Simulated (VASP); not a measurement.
# HgPbSe2: structure and properties in VASP, part 7 of 7

Aim: relax HgPbSe2, then compute properties on the relaxed cell. The cell is invented: it takes the structure of a Materials Project entry for CdHgSe2 (space group 115 there), with some of its atoms replaced by other elements, volume scaled by an estimate. It may not be a known or stable phase.

VASP 6.6.1, plane waves and PAW; the level of theory is named at each step.

So far. Step 16 (Bands along the symmetry lines (r2SCAN)): On this path the gap is indirect, 0.39 eV, with the valence top at A and the conduction bottom at R. The least direct gap is 0.99 eV. Step 17 (Bands along the symmetry lines (MS2), changed input): Against the sound run “Bands along the symmetry lines (MS2)”, the energy at zero smearing moves by -0.4 meV an atom, the pressure by +0.02 GPa and the gap by +0.00 eV.

### 18. Total and projected DOS (MS2), changed input

Level of this step: MS2; plane waves and PAW (Pb_d, Hg, Se); invented cell (VASP).

This run is made with a changed input; what comes of it follows.

INCAR

```
SYSTEM = HgPbSe2
PREC = Accurate
ENCUT = 400
EDIFF = 1E-06
NELM = 61
ISMEAR = -5
SIGMA = 0.05
LREAL = .FALSE.
ALGO = Damped
METAGGA = MS2
LASPH = .TRUE.
NBANDS = 33
LORBIT = 11
LWAVE = .FALSE.
LCHARG = .FALSE.
KPAR = 2
NEDOS = 2001
TIME = 2
```

POSCAR

```
HgPbSe2
1.0
    4.5550684959      0.0000000000      0.0000000000
    0.0000000000      4.5550684959      0.0000000000
    0.0000000000      0.0000000000      6.5951362489
Pb Hg Se
1 1 2
Direct
    0.5000000000      0.5000000000      0.5000000000
    0.0000000000      0.0000000000      0.0000000000
    0.5000000000      0.0000000000      0.2163099030
    0.0000000000      0.5000000000      0.7836900970
```

KPOINTS

```
Automatic mesh
0
Gamma
7 7 5
0 0 0
```

The projector-augmented-wave data sets are Pb_d, Hg and Se (PBE family, release 64).

Started as:

```console
$ mpirun -np 2 vasp_std
```

What it wrote:

```text
[... set-up lines as in an earlier step ...]
 entering main loop
 -----------------------------------------------------------------------------
|                                                                             |
|           W    W    AA    RRRRR   N    N  II  N    N   GGGG   !!!           |
|           W    W   A  A   R    R  NN   N  II  NN   N  G    G  !!!           |
|           W    W  A    A  R    R  N N  N  II  N N  N  G       !!!           |
|           W WW W  AAAAAA  RRRRR   N  N N  II  N  N N  G  GGG   !            |
|           WW  WW  A    A  R   R   N   NN  II  N   NN  G    G                |
|           W    W  A    A  R    R  N    N  II  N    N   GGGG   !!!           |
|                                                                             |
|     ALGO=A and IALGO=5X tend to fail with the tetrahedron method (e.g.      |
|     Bloechl's method, ISMEAR=-5, is not variational). Please switch to      |
|     IMSEAR=0-n, except for DOS calculations. For DOS calculations use       |
|     IALGO=53 after pre-converging with ISMEAR>=0.                           |
|     I HOPE YOU KNOW WHAT YOU ARE DOING!                                     |
|                                                                             |
 -----------------------------------------------------------------------------

       N       E                     dE             d eps       ncg     rms           ort
DAV:   1     0.450607738471E+03    0.45061E+03   -0.13061E+04   990   0.932E+02
DAV:   2     0.137402721922E+03   -0.31321E+03   -0.29056E+03   990   0.299E+02
DAV:   3     0.265603087130E+02   -0.11084E+03   -0.10581E+03   990   0.187E+02
DAV:   4     0.376425497265E+01   -0.22796E+02   -0.22396E+02   990   0.964E+01
[...]
DMP:  44     0.143284910800E+04   -0.25641E+03   -0.52143E+03   990   0.261E+03   0.383E+02
DMP:  45     0.170161590507E+04    0.26877E+03   -0.62055E+03   990   0.310E+03  -0.266E+02
DMP:  46     0.145400240870E+04   -0.24761E+03   -0.48541E+03   990   0.243E+03   0.168E+02
 hard stop encountered!  aborting job ...
 -----------------------------------------------------------------------------
|                                                                             |
|           W    W    AA    RRRRR   N    N  II  N    N   GGGG   !!!           |
|           W    W   A  A   R    R  NN   N  II  NN   N  G    G  !!!           |
|           W    W  A    A  R    R  N N  N  II  N N  N  G       !!!           |
|           W WW W  AAAAAA  RRRRR   N  N N  II  N  N N  G  GGG   !            |
|           WW  WW  A    A  R   R   N   NN  II  N   NN  G    G                |
|           W    W  A    A  R    R  N    N  II  N    N   GGGG   !!!           |
|                                                                             |
|     The electronic self-consistency was not achieved in the given           |
|     number of steps (NELM). The forces and other quantities evaluated       |
|     might not be reliable so examine the results carefully. If you find     |
|     spurious results, we suggest increasing NELM, if you were close to      |
|     convergence or switching to a different ALGO or adjusting the           |
|     density mixing parameters otherwise.                                    |
|                                                                             |
 -----------------------------------------------------------------------------

 soft stop encountered!  aborting job ...
   1 F= 0.14540024E+04 E0= 0.14540024E+04  d E =0.000000E+00
 -----------------------------------------------------------------------------
|                                                                             |
|           W    W    AA    RRRRR   N    N  II  N    N   GGGG   !!!           |
|           W    W   A  A   R    R  NN   N  II  NN   N  G    G  !!!           |
|           W    W  A    A  R    R  N N  N  II  N N  N  G       !!!           |
|           W WW W  AAAAAA  RRRRR   N  N N  II  N  N N  G  GGG   !            |
|           WW  WW  A    A  R   R   N   NN  II  N   NN  G    G                |
|           W    W  A    A  R    R  N    N  II  N    N   GGGG   !!!           |
|                                                                             |
|     Tetrahedron method does not include variations of the Fermi             |
|     occupations, so forces and stress will be inaccurate. We suggest        |
|     using a different smearing scheme ISMEAR = 1 or 2 for metals in         |
|     relaxations.                                                            |
|                                                                             |
 -----------------------------------------------------------------------------

 deleting file STOPCAR
```

Elapsed: 4.2 min, on 2 MPI ranks of AMD EPYC 9R45, shared host; peak memory 0.63 GiB.

The run was stopped at its time limit, by a STOPCAR file.

The fault in the input: damping step far too long (ALGO = "Damped" and TIME = 2.0). Lower TIME to 0.4 or under.

### 19. What came out

* relaxed volume: 34.21 Å³/atom
* relaxed conventional cell a, b, c: 4.555, 4.555, 6.595 Å
* space group after relaxing, within 0.02 Å: P-4m2 (No. 115)
* band gap: 0.300 eV, indirect (least direct gap of that run 0.878 eV)
* gap among the points of the DOS mesh alone, an upper bound: 0.653 eV
* bulk modulus from the fit: 40.3 GPa
* volume from the fit: 34.2 Å³/atom
* band gap (r2SCAN): 0.385 eV, indirect (least direct gap of that run 0.991 eV)

With MS2, HgPbSe2 relaxes to 34.21 Å³/atom in space group P-4m2 (held by the symmetry of the run), has an indirect gap of 0.300 eV and has a bulk modulus of 40.3 GPa at fixed shape and positions, an upper bound. Bands along the symmetry lines (MS2): On this path the gap is indirect, 0.30 eV, with the valence top between A and Z and the conduction bottom at R. The least direct gap is 0.88 eV. Bands along the symmetry lines (r2SCAN): On this path the gap is indirect, 0.39 eV, with the valence top at A and the conduction bottom at R. The least direct gap is 0.99 eV. Bands along the symmetry lines (MS2), changed input: The path shows an indirect gap of 0.30 eV (valence top between A and Z, conduction bottom at R). The least direct gap is 0.88 eV. The other levels ran on the cell relaxed with MS2, and without spin-orbit coupling unless named. Spin-orbit coupling is left out, and with elements this heavy it would split and shift bands near the edges, and it can change the kind of a small gap. No search among competing phases was made. All values are for a static lattice at zero temperature.

[Lines on the potential files, build, host, timing and source positions are cut from VASP's logs without a mark.]

[Logs are printed without paths, hosts, clocks, repeated set-up lines and the standing remarks that a program may print on its own settings, such as how far it seeks lower states.]

[Hosts, paths, dates, database ids (printed as entryN), source tags and the programs' standing remarks are cut or masked in the printed files.]

[A measured line is paired with the nearest computed mode of its activity, which favours agreement.]

[In band tables of VASP the shares of atoms and orbitals are scaled to a sum of 1 inside the atoms' spheres.]
